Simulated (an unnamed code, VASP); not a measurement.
# RbPO3 (RbPO3 (Pnma)) in two plane-wave programs, part 2 of 2

Wanted: the spread between two codes on one cell, functional and k mesh.  The structure shown is the end of the VASP relaxation below.

VASP 6.6.1 and the unnamed code.

So far: Set-up; VASP: relaxation, r2SCAN.

### Step 3. The unnamed code: single point, r2SCAN

Level of this step: the unnamed code beside VASP: Kohn-Sham DFT, plane waves, r2SCAN (unnamed code).

The unnamed code runs on its default PAW (the set named soft_2) files.

The same cell, functional, mesh and smearing now go to the unnamed code, which takes its cutoff from its data sets.

Contents of input.yaml:

```yaml
crystal:
  lattice:
    - [4.54157746, 0.0, 0.0]
    - [0.0, 6.14894394, 0.0]
    - [0.0, 0.0, 12.80174283]
  atoms:
    - { symbol: Rb, position: [0.22793599, 0.75, 0.59578993] }
    - { symbol: Rb, position: [0.72793599, 0.75, 0.90421007] }
    - { symbol: Rb, position: [0.77206401, 0.25, 0.40421007] }
    - { symbol: Rb, position: [0.27206401, 0.25, 0.09578993] }
    - { symbol: P, position: [0.67702314, 0.25, 0.6754284] }
    - { symbol: P, position: [0.17702314, 0.25, 0.8245716] }
    - { symbol: P, position: [0.32297686, 0.75, 0.3245716] }
    - { symbol: P, position: [0.82297686, 0.75, 0.1754284] }
    - { symbol: O, position: [0.33645066, 0.25, 0.71217066] }
    - { symbol: O, position: [0.83645066, 0.25, 0.78782934] }
    - { symbol: O, position: [0.66354934, 0.75, 0.28782934] }
    - { symbol: O, position: [0.16354934, 0.75, 0.21217066] }
    - { symbol: O, position: [0.26643227, 0.54141896, 0.37944669] }
    - { symbol: O, position: [0.76643227, 0.95858104, 0.12055331] }
    - { symbol: O, position: [0.73356773, 0.04141896, 0.62055331] }
    - { symbol: O, position: [0.23356773, 0.45858104, 0.87944669] }
    - { symbol: O, position: [0.76643227, 0.54141896, 0.12055331] }
    - { symbol: O, position: [0.26643227, 0.95858104, 0.37944669] }
    - { symbol: O, position: [0.23356773, 0.04141896, 0.87944669] }
    - { symbol: O, position: [0.73356773, 0.45858104, 0.62055331] }
hamiltonian:
  xc: r2scan
  pseudopotentials: { kind: paw }
kpoints:
  mp_grid: { grid: [4, 3, 2] }
scf:
  occupations: { method: gaussian, width: 0.05 }
  n_extra_bands: 9
output:
  forces: true
  stress: true
  eigenvalues: true
```

Command:

```console
$ dft run input.yaml --threads 8 --pin off --max-ram 18432MiB --backend cpu --events-out ev --progress --plain --runs-dir out
```

Numbers of over 12 decimals in the logs are rounded to 6 here.

Log:

```text
scf.n_extra_bands = 9 over 64 filled bands (N_el = 128.0): the run solves 73 bands
Engine: dft, aarch64-unknown-linux-gnu
Pseudopotentials: kind: paw
Pseudopotential: Rb, paw, valence charge 9, recommended cutoff 500 eV (meta_gga), Rb.paw
Pseudopotential: P, paw, valence charge 5, recommended cutoff 500 eV (meta_gga), P.paw
Pseudopotential: O, paw, valence charge 6, recommended cutoff 500 eV (meta_gga), O.paw
Functional definition: r2SCAN
  parameter k0 = 0.174
  parameter k1 = 0.065
  parameter a1 = 4.9479
  exchange = r2scan_x(k0 = k0, k1 = k1, a1 = a1)
  correlation = r2scan_c
Crystal: 20 atoms, lattice volume = 357.500 Å³
Basis set: ecut = 500 eV, 9061 PW (Γ), exchange–correlation on 144×180×384 points (64 copies of the dense FFT grid, shifted against one another)
Bands: 73, of which v1, the nominal top of the filled ones, is band 64 counted from 1 (63 counted from 0)
Symmetry: 8 space group operations
Space group: Pnma (ITA 62), of the structure as read, at distance tolerance 7.1e-5 Å
k-points: 12 of 24
Non-local potential: Rb, projectors of the file, l = 0: 3, l = 1: 2, l = 2: 2
Non-local potential: P, projectors of the file, l = 0: 2, l = 1: 2, l = 2: 2
Non-local potential: O, projectors of the file, l = 0: 2, l = 1: 2, l = 2: 1
PAW form: soft (Blöchl's): semilocal exchange-correlation on the pseudo side does not see the compensation charge
PAW frozen core: Rb, regenerated for the run's functional (the file was generated under x = pbe(κ = 0.804, μ = 0.219515), c = pbe(β = 0.066725))
PAW frozen core: P, regenerated for the run's functional (the file was generated under x = pbe(κ = 0.804, μ = 0.219515), c = pbe(β = 0.066725))
PAW frozen core: O, regenerated for the run's functional (the file was generated under x = pbe(κ = 0.804, μ = 0.219515), c = pbe(β = 0.066725))
PAW one-centre angular grid: Rb, 302 points (default); XC on 160 Gauss nodes
PAW one-centre angular grid: P, 302 points (default); XC on 160 Gauss nodes
PAW one-centre angular grid: O, 302 points (default); XC on 160 Gauss nodes
Initial density: superposition of atomic densities (neutral atoms: chi_scale 0, normalization atom), corrected by the library's trained network
Initial wavefunctions: pseudopotential atomic-orbital guess
Functional: x = r2scan, c = r2scan; τ floored in thin density (d = 2e-4 eV/Å³)
SCF iter   1: F=—  HF=-22988.742225 eV  |F-HF|=—  |Δ(HF+E_count)|=         —  Δρ=7.46e-3  dr2=2.13e-1  dr2_τ=1.73e0  ethr=1.77e-3  ⟨swp⟩=11.5  Hψ=5088  notcnv=0  defer=4
preconditioner: auto → Resta (q_TF=auto, 2.299 Å⁻¹)  ε∞=2.8  [insulator: Δε(μ)=5.705 eV  Ē_g=15.824 eV  σ=0.050 eV  W_gap=1.00  n_scr=78 (ndim 8)  ℏωp=21.5 eV  f_vac=0.172  D(μ)=0.00/eV (n_scr^D=0)  ε∞_Penn≈2.8]
SCF iter   2: F=—  HF=-22989.132410 eV  |F-HF|=—  |Δ(HF+E_count)|=   3.90e-1  Δρ=4.22e-3  dr2=3.37e-2  dr2_τ=5.87e-3  ethr=1.66e-4  ⟨swp⟩=3.6  Hψ=1920  notcnv=0  defer=32
SCF iter   3: F=—  HF=-22989.129624 eV  |F-HF|=—  |Δ(HF+E_count)|=   2.79e-3  Δρ=1.30e-3  dr2=4.32e-3  dr2_τ=8.04e-4  ethr=2.63e-5  ⟨swp⟩=2.0  Hψ=1496  notcnv=0  defer=32
SCF iter   4: F=—  HF=-22989.129498 eV  |F-HF|=—  |Δ(HF+E_count)|=   1.26e-4  Δρ=3.90e-4  dr2=3.79e-4  dr2_τ=8.69e-5  ethr=3.37e-6  ⟨swp⟩=2.0  Hψ=1564  notcnv=0  defer=32
SCF iter   5: F=—  HF=-22989.129493 eV  |F-HF|=—  |Δ(HF+E_count)|=   5.59e-6  Δρ=1.23e-4  dr2=3.71e-5  dr2_τ=6.85e-6  ethr=2.96e-7  ⟨swp⟩=2.3  Hψ=1700  notcnv=0  defer=32
SCF iter   6: F=—  HF=-22989.129688 eV  |F-HF|=—  |Δ(HF+E_count)|=   1.95e-4  Δρ=2.48e-5  dr2=2.88e-6  dr2_τ=2.09e-7  ethr=2.90e-8  ⟨swp⟩=2.0  Hψ=1453  notcnv=0  defer=32
SCF iter   7: F=—  HF=-22989.129692 eV  |F-HF|=—  |Δ(HF+E_count)|=   4.47e-6  Δρ=7.94e-6  dr2=2.32e-7  dr2_τ=1.59e-8  ethr=2.25e-9  ⟨swp⟩=2.0  Hψ=1646  notcnv=0  defer=32
SCF iter   8: F=-22989.129693 eV  HF=-22989.129692 eV  |F-HF|=1.23e-8  |Δ(HF+E_count)|=   2.92e-7  Δρ=1.29e-6  dr2=7.05e-9  dr2_τ=7.03e-10  ethr=7.81e-11  ⟨swp⟩=16.6  Hψ=5000  notcnv=0
SCF 1 converged in 8 iterations: F = -22989.129693 eV  dr2 = 7.05e-9
  greatest PAW one-centre occupation: 0.973 electrons in one spin orbital (limit 2), on the Rb atom at site 2 (counted from 0), in its partial waves of l = 0
SCF converged after 8 iterations
Free energy (F): -22989.129693 eV
Harris-Foulkes:  -22989.129692 eV  (|F-HF|=1.23e-8)
Internal energy: -22989.129693 eV  (E = F + TS)
E sigma→0 (E₀):  -22989.129693 eV
Fermi energy:    4.898362 eV
--- Per-component energies (eV) ---
  E_band       = -833.690969
  E_kinetic    = 3236.817247
  E_local      = -9112.844877  (includes V_loc(G=0)·N_el)
  E_nonlocal   = 1377.237015
  E_hartree    = 3163.347721
  E_xc         = -1629.176481
  E_vxc        = -2164.236549  (∫ρ·V_xc dr)
  E_paw        = -14767.254920  (= ΣΔE_a)
  E_vpaw       = -631.951559  (= ΣTr[D̂ρ^β])
  E_aug_tail   = 0.012579  (compensation charges beyond the density's cutoff)
  E_vtau       = 134.583659  (kinetic-family band-sum trace: ∫τ·v_τ [+ j·A + Jᵃ·Aᵃ] dr)
  E_ewald      = -5255.933607
  E_core_change = -1.334369  (= ΣΔE_core)
  E_smearing   = -0.000000  (= −TS)
  E_closure    = 0.000000  (closes the sum)
  Σ components = -22989.129693   (vs F -22989.129693, Δ=0.00e0)
--- Forces (eV/Å), atoms counted from 1 ---
  atom   1  Rb    -0.01038598     0.00000000    -0.01913666
  atom   2  Rb    -0.01038598     0.00000000     0.01913666
  atom   3  Rb     0.01038598    -0.00000000     0.01913666
  atom   4  Rb     0.01038598    -0.00000000    -0.01913666
  atom   5  P      0.01314856     0.00000000     0.04245686
  atom   6  P      0.01314856     0.00000000    -0.04245686
  atom   7  P     -0.01314856    -0.00000000    -0.04245686
  atom   8  P     -0.01314856    -0.00000000     0.04245686
  atom   9  O     -0.07252107     0.00000000    -0.08214607
  atom  10  O     -0.07252107     0.00000000     0.08214607
  atom  11  O      0.07252107     0.00000000     0.08214607
  atom  12  O      0.07252107     0.00000000    -0.08214607
  atom  13  O     -0.02906232    -0.16506000     0.10702066
  atom  14  O     -0.02906232     0.16506000    -0.10702066
  atom  15  O      0.02906232    -0.16506000    -0.10702066
  atom  16  O      0.02906232     0.16506000     0.10702066
  atom  17  O     -0.02906232    -0.16506000    -0.10702066
  atom  18  O     -0.02906232     0.16506000     0.10702066
  atom  19  O      0.02906232    -0.16506000     0.10702066
  atom  20  O      0.02906232     0.16506000    -0.10702066
  max |Σ_I F_I| component: 4.16e-17 eV/Å
--- Stress (GPa, compression-positive) ---
       -0.086228       0.000000       0.000000
        0.000000       0.362368      -0.000000
        0.000000      -0.000000       0.435045
  P = ⅓ Tr σ = 0.2371 GPa (2.371 kbar)
--- Band table (eV; the first three rows and the last of 12) ---
  k-point 0: bands = [... 60 lower, 1.6417, 1.8097, 1.9637, 2.1022, 7.6925, 9.0289, 9.5353, 10.0417, ... 5 higher]
  k-point 1: bands = [... 60 lower, 1.7187, 1.7187, 2.0453, 2.0453, 8.1473, 8.1473, 10.0692, 10.0692, ... 5 higher]
  k-point 2: bands = [... 60 lower, 1.7377, 1.8104, 1.9193, 1.9873, 8.4253, 9.5484, 9.7724, 9.9856, ... 5 higher]
  k-point 11: bands = [... 60 lower, 1.9693, 1.9693, 1.9743, 1.9743, 10.0486, 10.0486, 10.2559, 10.2559, ... 5 higher]
```

Run time: 15 s. Hardware: 8 threads of Arm Neoverse N1, shared host; peak memory 2.4 GiB; 1.9 min of CPU time.

The run ends at a pressure of 0.24 GPa, with forces up to 0.20 eV/Å.

### Step 4. Differences

Known differences besides the PAW data sets themselves: VASP keeps PBE cores, the unnamed code makes them for the functional; the data sets hold 128 valence electrons in the unnamed code (default PAW (the set named soft_2) files) and 120 in VASP; the cutoff is 500 eV in the unnamed code and 520 eV in VASP (PREC = Accurate, projectors in real space). Total energies have different zeros and are not compared.

The two programs side by side:

| quantity | unnamed code | VASP | difference |
| --- | --- | --- | --- |
| pressure (GPa) | 0.24 | -0.02 | +0.25 |
| gap on the k mesh (eV) | 5.589 | 5.573 | +0.016 |

At this near-relaxed geometry the largest component of a force difference is 176 meV/Å. The unnamed code's pressure holds a Pulay correction of 0.05 GPa; VASP's holds none.

### Step 5. Further runs

The difference is large enough to ask for its cause, so further runs change the set-up of one program at a time, as the table lists.

```
                                    run  r.m.s. force difference (meV/Å)
                               as above                               83
     cores kept as stored, as VASP does                               71
The unnamed code's larger PAW set (cutoff 900 eV)                               91
```

Wall times of the further runs, in the table's order: the unnamed code 19 s and the unnamed code 49 s, on 8 threads of Arm Neoverse N1, shared host.

### Step 6. Outcome

```
r.m.s. force difference (single point, r2SCAN) : 83 meV/Å
```

In words: The r.m.s. force difference is 83 meV/Å (single point, r2SCAN), beyond the 12 meV/Å picked in this series as the mark of a large difference. For single point, r2SCAN: no further run halves the r.m.s. force difference; only the unnamed code's side was varied. 1 further run on this material is not shown. How closely two codes agree says nothing of how well the functional describes the real material.

[Lines on the potential files, build, host, timing and source positions are cut from VASP's logs without a mark.]

[Logs are printed without paths, hosts, clocks, repeated set-up lines and the standing remarks that a program may print on its own settings, such as how far it seeks lower states.]

[Hosts, paths, dates, database ids (printed as entryN), source tags and the programs' standing remarks are cut or masked in the printed files.]
